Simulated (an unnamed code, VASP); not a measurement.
## CdTe in two plane-wave programs

Aim: how closely do two programs agree when they are given the same cell, functional and k mesh? The cell is taken from a series of VASP runs on this material, whose earlier steps may have relaxed, scaled or displaced it; both programs get it as it stands.

Main program and level: unnamed code; plane waves, with VASP 6.6.1 beside it; relaxation of cell and atoms at PBE and zone-centre phonons at r2SCAN.

### 1. Set-up

The structure is cubic, space group F-43m (No. 216). Conventional cell: a = 6.615 Å, b = 6.615 Å, c = 6.615 Å, α = 90.00°, β = 90.00°, γ = 90.00°. Nearest to Te lie 4 Cd at 2.86 Å. Cd has 4 Te at 2.86 Å nearest. Farther neighbours and most contacts between anions are not listed.

### 2. VASP: relaxation of cell and atoms, PBE

The relaxed volume is the usual yardstick between codes: its relative difference is about their pressure difference at one cell divided by the bulk modulus.

Lines of VASP's logs that name or quote its potential files are left out.

INCAR

```
SYSTEM = CdTe
PREC = Accurate
ENCUT = 450
EDIFF = 1E-07
NELM = 100
ISMEAR = 0
SIGMA = 0.03
LREAL = .FALSE.
ALGO = Normal
GGA = PE
NBANDS = 15
LORBIT = 11
LWAVE = .FALSE.
LCHARG = .FALSE.
KPAR = 2
IBRION = 2
NSW = 50
ISIF = 3
EDIFFG = -0.002
```

POSCAR

```
CdTe
1.0
    0.0000000000      3.3076055527      3.3076055527
    3.3076055527      0.0000000000      3.3076055527
    3.3076055527      3.3076055527      0.0000000000
Te Cd
1 1
Direct
    0.7500000000      0.7500000000      0.7500000000
    0.0000000000      0.0000000000      0.0000000000
```

KPOINTS

```
Automatic mesh
0
Gamma
6 6 6
0 0 0
```

The projector-augmented-wave data sets are Te and Cd (PBE family, release 64).

Launch:

```sh
> mpirun -np 2 vasp_std
```

Numbers of over 12 decimals in the logs are rounded to 6 here.

The log of the run:

```text
[banner, memory and clock lines left out]
running    2 mpi-ranks, on    1 nodes
 distrk:  each k-point on    1 cores,    2 groups
 distr:  one band on    1 cores,    1 groups

 POSCAR found type information on POSCAR TeCd
 POSCAR found :  2 types and       2 ions
 LDA part: xc-table for (Slater+PW92), standard interpolation
 POSCAR, INCAR and KPOINTS ok, starting setup
 FFT: planning ... GRIDC
 FFT: planning ... GRID_SOFT
 FFT: planning ... GRID
 WAVECAR not read
 entering main loop
       N       E                     dE             d eps       ncg     rms          rms(c)
DAV:   1     0.936509494775E+02    0.93651E+02   -0.75267E+03   480   0.910E+02
DAV:   2    -0.163517030969E+01   -0.95286E+02   -0.91216E+02   585   0.235E+02
DAV:   3    -0.501024224880E+01   -0.33751E+01   -0.33703E+01   543   0.467E+01
DAV:   4    -0.504280249274E+01   -0.32560E-01   -0.32558E-01   755   0.406E+00
DAV:   5    -0.504287846073E+01   -0.75968E-04   -0.75968E-04   599   0.180E-01    0.494E+00
DAV:   6    -0.481952422558E+01    0.22335E+00   -0.39920E-01   515   0.745E+00    0.414E+00
DAV:   7    -0.480429951155E+01    0.15225E-01   -0.10709E-01   536   0.216E+00    0.163E+00
DAV:   8    -0.480524092501E+01   -0.94141E-03   -0.97801E-03   550   0.117E+00    0.468E-01
DAV:   9    -0.480560466426E+01   -0.36374E-03   -0.96865E-04   557   0.315E-01    0.993E-02
DAV:  10    -0.480566903167E+01   -0.64367E-04   -0.11262E-04   564   0.104E-01    0.533E-02
DAV:  11    -0.480571409672E+01   -0.45065E-04   -0.83775E-05   530   0.544E-02    0.358E-02
DAV:  12    -0.480571299935E+01    0.10974E-05   -0.32542E-06   608   0.136E-02    0.201E-02
DAV:  13    -0.480571286100E+01    0.13835E-06   -0.60548E-07   543   0.374E-03    0.123E-02
DAV:  14    -0.480571293181E+01   -0.70816E-07   -0.85171E-07   523   0.500E-03
   1 F= -.48057129E+01 E0= -.48057129E+01  d E =-.480571E+01
 curvature:   0.00 expect dE= 0.000E+00 dE for cont linesearch  0.000E+00
 trial: gam= 0.00000 g(F)=  0.132E-44 g(S)=  0.833E-04 ort = 0.000E+00 (trialstep = 0.100E+01)
 search vector abs. value=  0.833E-04
 bond charge predicted
       N       E                     dE             d eps       ncg     rms          rms(c)
DAV:   1    -0.480675042334E+01   -0.10376E-02   -0.19754E-02   550   0.162E+00    0.239E-01
DAV:   2    -0.480586357588E+01    0.88685E-03   -0.21954E-03   529   0.661E-01    0.764E-02
DAV:   3    -0.480576630242E+01    0.97273E-04   -0.20678E-04   557   0.142E-01    0.647E-02
DAV:   4    -0.480574769586E+01    0.18607E-04   -0.23440E-05   536   0.338E-02    0.111E-02
DAV:   5    -0.480574626632E+01    0.14295E-05   -0.25547E-06   543   0.189E-02    0.758E-03
DAV:   6    -0.480574598644E+01    0.27989E-06   -0.59945E-07   543   0.763E-03    0.187E-03
DAV:   7    -0.480574603429E+01   -0.47859E-07   -0.60971E-08   324   0.286E-03
   2 F= -.48057460E+01 E0= -.48057460E+01  d E =-.331025E-04
 trial-energy change:   -0.000033  1 .order   -0.000034   -0.000083    0.000014
 step:   0.8420(harm=  0.8533)  dis= 0.00000  next Energy=    -4.805747 (dE=-0.342E-04)
 bond charge predicted
       N       E                     dE             d eps       ncg     rms          rms(c)
DAV:   1    -0.480577207310E+01   -0.26087E-04   -0.49183E-04   536   0.256E-01    0.375E-02
DAV:   2    -0.480574897626E+01    0.23097E-04   -0.55195E-05   522   0.105E-01    0.120E-02
DAV:   3    -0.480574689757E+01    0.20787E-05   -0.51340E-06   557   0.223E-02    0.101E-02
DAV:   4    -0.480574728116E+01   -0.38360E-06   -0.57928E-07   543   0.533E-03    0.175E-03
DAV:   5    -0.480574740476E+01   -0.12360E-06   -0.57343E-08   289   0.294E-03    0.112E-03
DAV:   6    -0.480574748007E+01   -0.75306E-07   -0.20525E-08   282   0.140E-03
   3 F= -.48057475E+01 E0= -.48057475E+01  d E =-.345483E-04
 curvature:  -0.42 expect dE=-0.679E-09 dE for cont linesearch -0.679E-09
 trial: gam= 0.00000 g(F)=  0.211E-47 g(S)=  0.160E-08 ort =-0.365E-06 (trialstep = 0.968E+00)
 search vector abs. value=  0.170E-08
 reached required accuracy - stopping structural energy minimisation
```

Parts of OUTCAR (step 2):

```text
ion  position               nearest neighbor table
   1  0.750  0.750  0.750-   2 2.86   2 2.86   2 2.86   2 2.86
   2  0.000  0.000  0.000-   1 2.86   1 2.86   1 2.86   1 2.86

  LATTYP: Found a face centered cubic cell.
 ALAT       =     6.6152111054

 Subroutine GETGRP returns: Found 24 space group operations
 (whereof 24 operations were pure point group operations)

The static configuration has the point symmetry T_d .

 Found     16 irreducible k-points:

   k-points           NKPTS =     16   k-points in BZ     NKDIM =     16   number of bands    NBANDS=     15

   dimension x,y,z NGX =    32 NGY =   32 NGZ =   32
   dimension x,y,z NGXF=    64 NGYF=   64 NGZF=   64

   ENCUT  =  450.0 eV  33.07 Ry    5.75 a.u.   8.09  8.09  8.09*2*pi/ulx,y,z

   NELECT =      18.0000    total number of electrons

 k-points in reciprocal lattice and weights: Automatic mesh
   0.00000000  0.00000000  0.00000000       0.005
   0.16666667  0.00000000  0.00000000       0.037
   0.33333333  0.00000000  0.00000000       0.037
   0.50000000  0.00000000  0.00000000       0.019
   0.16666667  0.16666667  0.00000000       0.028
   0.33333333  0.16666667  0.00000000       0.111
   0.50000000  0.16666667  0.00000000       0.111
  -0.33333333  0.16666667  0.00000000       0.111
  -0.16666667  0.16666667  0.00000000       0.056
[...]
-0.33333333  0.33333333  0.16666667       0.111
  -0.33333333  0.50000000  0.16666667       0.056

 average (electrostatic) potential at core
       1 -91.7854       2 -39.4863

 E-fermi :   1.9515

 k-point     1 :       0.0000    0.0000    0.0000
  band No.  band energies     occupation
    ...
      5      -6.0817      2.00000
      6      -6.0817      2.00000
      7       1.7952      2.00000
      8       1.7952      2.00000
      9       1.7952      2.00000
     10       2.3732      0.00000
     11       6.4313      0.00000
     12       6.4313      0.00000
     13       6.4314      0.00000
     14       9.1683      0.00000
    ...

 k-point     2 :       0.1667    0.0000    0.0000
  band No.  band energies     occupation
    ...
      5      -6.0828      2.00000
      6      -6.0828      2.00000
      7       0.1349      2.00000
      8       1.5957      2.00000
      9       1.5957      2.00000
     10       3.4954      0.00000
     11       6.4905      0.00000
     12       6.7416      0.00000
     13       6.7416      0.00000
     14      10.1555      0.00000
    ...

 k-point     3 :       0.3333    0.0000    0.0000
  band No.  band energies     occupation
    ...
      5      -6.0794      2.00000
      6      -5.9777      2.00000
      7      -1.5419      2.00000
      8       1.2575      2.00000
      9       1.2575      2.00000
     10       3.6389      0.00000
     11       7.0215      0.00000
     12       7.0215      0.00000
     13       7.8827      0.00000
     14       9.8626      0.00000
    ...

  Total       -0.0001488     -0.0001488     -0.0001488     -0.0000000      0.0000000     -0.0000000
  in kB       -0.0032868     -0.0032868     -0.0032868     -0.0000000      0.0000000     -0.0000000
  external PRESSURE =      -0.0032868 kB  Pullay stress =       0.0000000 kB

  energy-cutoff  :      450.00
  volume of cell :       72.52
      direct lattice vectors                 reciprocal lattice vectors
     0.000000000  3.309884635  3.309884635    -0.151062667  0.151062667  0.151062667
     3.309884635  0.000000000  3.309884635     0.151062667 -0.151062667  0.151062667
     3.309884635  3.309884635 -0.000000000     0.151062667  0.151062667 -0.151062667

 POSITION                                       TOTAL-FORCE (eV/Angst)
 -----------------------------------------------------------------------------------
      4.96483      4.96483      4.96483        -0.000000      0.000000      0.000000
      0.00000      0.00000      0.00000         0.000000     -0.000000     -0.000000
 -----------------------------------------------------------------------------------
    total drift:                                0.000001      0.000001      0.000001

  FREE ENERGIE OF THE ION-ELECTRON SYSTEM (eV)
  ---------------------------------------------------
  free  energy   TOTEN  =        -4.8057474801 eV

  energy  without entropy=       -4.8057474801  energy(sigma->0) =       -4.80574748

 reached required accuracy - stopping structural energy minimisation

 total charge
# of ion       s       p       d       tot
------------------------------------------
    1        1.353   2.033   0.017   3.403
    2        0.461   0.283   9.533  10.277
--------------------------------------------------
tot          1.814   2.316   9.551  13.680

[... 3 further parts left out ...]
```

CONTCAR:

```
CdTe
   1.00000000000000
     0.0000000000000000    3.3098846349351034    3.3098846349351034
     3.3098846349351034    0.0000000000000000    3.3098846349351034
     3.3098846349351034    3.3098846349351034   -0.0000000000000000
  Te              Cd
     1     1
Direct
     0.7500000000000000    0.7500000000000000    0.7500000000000000
     0.0000000000000000    0.0000000000000000    0.0000000000000000
```

### 3. The unnamed code: relaxation of cell and atoms, PBE

The unnamed code runs on its default PAW (the set named soft_2) files.

The same cell, functional, mesh and smearing now go to the unnamed code, which takes its cutoff from its data sets.

input.yaml

```yaml
crystal:
  lattice:
    - [0.0, 3.3076055527, 3.3076055527]
    - [3.3076055527, 0.0, 3.3076055527]
    - [3.3076055527, 3.3076055527, 0.0]
  atoms:
    - { symbol: Te, position: [0.75, 0.75, 0.75] }
    - { symbol: Cd, position: [0.0, 0.0, 0.0] }
hamiltonian:
  xc: pbe
  pseudopotentials: { kind: paw }
kpoints:
  mp_grid: { grid: [6, 6, 6] }
scf:
  occupations: { method: gaussian, width: 0.03 }
relax:
  f_tol: 0.01
  max_steps: 60
  cell: { stress_tol: 0.05 }
output:
  forces: true
  stress: true
```

Launch:

```sh
> dft run input.yaml --threads 4 --pin off --max-ram 9216MiB --backend cpu --events-out ev --progress --plain --runs-dir out
```

The log of the run:

```text
Engine: dft, x86_64-unknown-linux-gnu
Pseudopotentials: kind: paw
Pseudopotential: Te, paw, valence charge 16, recommended cutoff 420 eV (normal), Te.paw
Pseudopotential: Cd, paw, valence charge 20, recommended cutoff 420 eV (normal), Cd.paw
Functional definition: PBE
  parameter kappa = 0.804
  parameter beta = 0.066725
  exchange = pbe_x(kappa = kappa, mu = beta*pi^2/3)
  correlation = pbe_c(beta = beta)
Crystal: 2 atoms, lattice volume = 72.372 Å³
Basis set: ecut = 420 eV, 1411 PW (Γ), exchange–correlation on 64×64×64 points (8 copies of the dense FFT grid, shifted against one another)
Bands: 22, of which v1, the nominal top of the filled ones, is band 18 counted from 1 (17 counted from 0)
Symmetry: 24 space group operations
Space group: F-43m (ITA 216), of the structure as read, at distance tolerance 4.2e-5 Å
k-points: 16 of 216 (time reversal used)
Non-local potential: Te, projectors of the file, l = 0: 2, l = 1: 2, l = 2: 2, l = 3: 2
Non-local potential: Cd, projectors of the file, l = 0: 3, l = 1: 2, l = 2: 2, l = 3: 1
PAW form: soft (Blöchl's): semilocal exchange-correlation on the pseudo side does not see the compensation charge
PAW one-centre angular grid: Te, 590 points (default); XC on 64 Gauss nodes
PAW one-centre angular grid: Cd, 590 points (default); XC on 64 Gauss nodes
Initial density: superposition of atomic densities (neutral atoms: chi_scale 0, normalization atom), corrected by the library's trained network
Initial wavefunctions: pseudopotential atomic-orbital guess
Functional: x = pbe(κ = 0.804, μ = 0.219515), c = pbe(β = 0.066725)
SCF iter   1: F=—  HF=-15235.334297 eV  |F-HF|=—  |Δ(HF+E_count)|=         —  Δρ=1.36e-3  dr2=3.42e-3  ethr=1.77e-3  ⟨swp⟩=6.2  Hψ=1675  notcnv=0
preconditioner: auto → none  [insulator: Δε(μ)=0.564 eV  Ē_g=11.171 eV  σ=0.030 eV  W_gap=1.00  n_scr=14 (ndim 8)  ℏωp=18.5 eV  f_vac=0.207  D(μ)=0.00/eV (n_scr^D=0)  ε∞_Penn≈3.7]
SCF iter   2: F=—  HF=-15235.333618 eV  |F-HF|=—  |Δ(HF+E_count)|=   6.79e-4  Δρ=5.04e-4  dr2=1.89e-4  ethr=9.49e-6  ⟨swp⟩=2.1  Hψ=689  notcnv=0
SCF iter   3: F=—  HF=-15235.333685 eV  |F-HF|=—  |Δ(HF+E_count)|=   6.72e-5  Δρ=1.82e-4  dr2=2.52e-5  ethr=5.25e-7  ⟨swp⟩=3.0  Hψ=644  notcnv=0
SCF iter   4: F=—  HF=-15235.333717 eV  |F-HF|=—  |Δ(HF+E_count)|=   3.20e-5  Δρ=8.01e-5  dr2=6.79e-6  ethr=7.00e-8  ⟨swp⟩=2.4  Hψ=566  notcnv=0
SCF iter   5: F=—  HF=-15235.333732 eV  |F-HF|=—  |Δ(HF+E_count)|=   1.46e-5  Δρ=2.26e-5  dr2=4.46e-7  ethr=1.89e-8  ⟨swp⟩=2.0  Hψ=496  notcnv=0
SCF iter   6: F=-15235.333734 eV  HF=-15235.333734 eV  |F-HF|=3.91e-8  |Δ(HF+E_count)|=   2.05e-6  Δρ=2.91e-6  dr2=7.72e-9  ethr=2.78e-10  ⟨swp⟩=5.1  Hψ=1273  notcnv=0
SCF 1 converged in 6 iterations: F = -15235.333734 eV  dr2 = 7.72e-9
  greatest PAW one-centre occupation: 1.000 electrons in one spin orbital (limit 2), on the Cd atom at site 1 (counted from 0), in its partial waves of l = 0
relax step   1: F+E_penalty+E_count = -15235.33373381 eV  Δ(F+E_penalty+E_count) = +0.000e0 eV  max|allowed force component| = 8.327e-17 eV/Å  Δτ_max = 0.0000 Å  P = +0.061 GPa  Ω = 72.372 Å³  (6 SCF iters, dr2 threshold 1.00e-7 eV, accepted)
[...]
relax step   2: F+E_penalty+E_count = -15235.33372209 eV  Δ(F+E_penalty+E_count) = +1.172e-5 eV  max|allowed force component| = 3.267e-17 eV/Å  Δτ_max = 0.0000 Å  P = -0.017 GPa  Ω = 72.533 Å³  energy of the carried Pulay correction = -3.412e-5 eV  (4 SCF iters, dr2 threshold 9.41e-9 eV, accepted)
[...]
relax step   3: F+E_penalty+E_count = -15235.33377004 eV  Δ(F+E_penalty+E_count) = -4.795e-5 eV  max|allowed force component| = 4.192e-17 eV/Å  Δτ_max = 0.0000 Å  P = -0.017 GPa  Ω = 72.533 Å³  stress off target by 1.70e-2 GPa  SCF on the basis re-selected at this cell (its energy is not comparable with the rows above)  (4 SCF iters)
basis re-selected at this cell: Δ(F+E_penalty+E_count) = -4.795e-5 eV, ΔP = -0.000 GPa vs the last step (what re-selecting the basis moved, of the pressure what is left beyond the Pulay correction that the steps carried, after the strain that the cell walked since its last selection, with what the two solves' SCF thresholds leave and, on support functions, any second-order correction that the steps lacked; it is no m [...]
SCF converged after 4 iterations
Free energy (F): -15235.333770 eV
Harris-Foulkes:  -15235.333770 eV  (|F-HF|=2.91e-11)
Internal energy: -15235.333770 eV  (E = F + TS)
E sigma→0 (E₀):  -15235.333770 eV
Fermi energy:    6.885215 eV
--- Per-component energies (eV) ---
  E_band       = -815.400029
  E_kinetic    = 684.553555
  E_local      = -5557.520208  (includes V_loc(G=0)·N_el)
  E_nonlocal   = -276.728103
  E_hartree    = 2790.100236
  E_xc         = -300.450191
  E_vxc        = -324.974819  (∫ρ·V_xc dr)
  E_paw        = -8746.062150  (= ΣΔE_a)
  E_vpaw       = -920.930775  (= ΣTr[D̂ρ^β])
  E_aug_tail   = -0.000161  (compensation charges beyond the density's cutoff)
  E_ewald      = -3829.226747
  E_smearing   = -0.000000  (= −TS)
  E_closure    = 0.000000  (closes the sum)
  Σ components = -15235.333770   (vs F -15235.333770, Δ=0.00e0)
--- Forces (eV/Å), atoms counted from 1 ---
  atom   1  Te     0.00000000    -0.00000000    -0.00000000
  atom   2  Cd    -0.00000000     0.00000000     0.00000000
  max |Σ_I F_I| component: 6.42e-17 eV/Å
--- Stress (GPa, compression-positive) ---
       -0.016958       0.000000      -0.000000
       -0.000000      -0.016958       0.000000
       -0.000000       0.000000      -0.016958
  P = ⅓ Tr σ = -0.0170 GPa (-0.170 kbar)
--- Relaxed structure (2 steps of the walk, 2 accepted, 1 SCFs on fresh bases) ---
  F+E_penalty+E_count = -15235.33377004 eV   max|allowed force component| = 4.192e-17 eV/Å   (the final SCF, on the basis selected at the relaxed cell)
  cell:  # Å, volume = 72.5331 Å³
    - [0, 3.310057, 3.310057]
    - [3.310057, 0, 3.310057]
    - [3.310057, 3.310057, 0]
  atoms:
    - { symbol: Te, position: [0.750000, 0.750000, 0.750000] }
    - { symbol: Cd, position: [0, 0, 0] }
```

Run time: 1.5 s. Hardware: 4 threads of Intel Xeon 6975P-C (Granite Rapids), shared host; peak memory 0.45 GiB.

### 4. Comparison

Known differences besides the potentials themselves: both relaxations stop at a tolerance, which leaves soft axes loose, and VASP keeps its plane-wave basis; the data sets hold 36 valence electrons in the unnamed code (default PAW (the set named soft_2) files) and 18 in VASP; the cutoff is 420 eV in the unnamed code and 450 eV in VASP; VASP leaves aspherical gradient terms in its spheres out (LASPH is not set), the unnamed code keeps them; the unnamed code adds a Pulay correction to the stress that steers its cell, VASP none. Total energies have different zeros and are not compared.

The two programs side by side:

| quantity | unnamed code | VASP | difference |
| --- | --- | --- | --- |
| volume (Å³) | 72.53 | 72.52 | +0.02 % |
| edge a after relaxation, in the typed setting (Å) | 4.681 | 4.681 | +0.00 % |

The walks stopped with -0.02 GPa left in the unnamed code and 0.00 GPa in VASP; each walk ends within a tolerance, so the volume difference is uncertain by about these residues over the bulk modulus, most in soft cells.

(Part 1 of 2 ends here.)

[Lines on the potential files, build, host, timing and source positions are cut from VASP's logs without a mark.]

[Logs are printed without paths, hosts, clocks, repeated set-up lines and the standing remarks that a program may print on its own settings, such as how far it seeks lower states.]

[Hosts, paths, dates, database ids (printed as entryN), source tags and the programs' standing remarks are cut or masked in the printed files.]
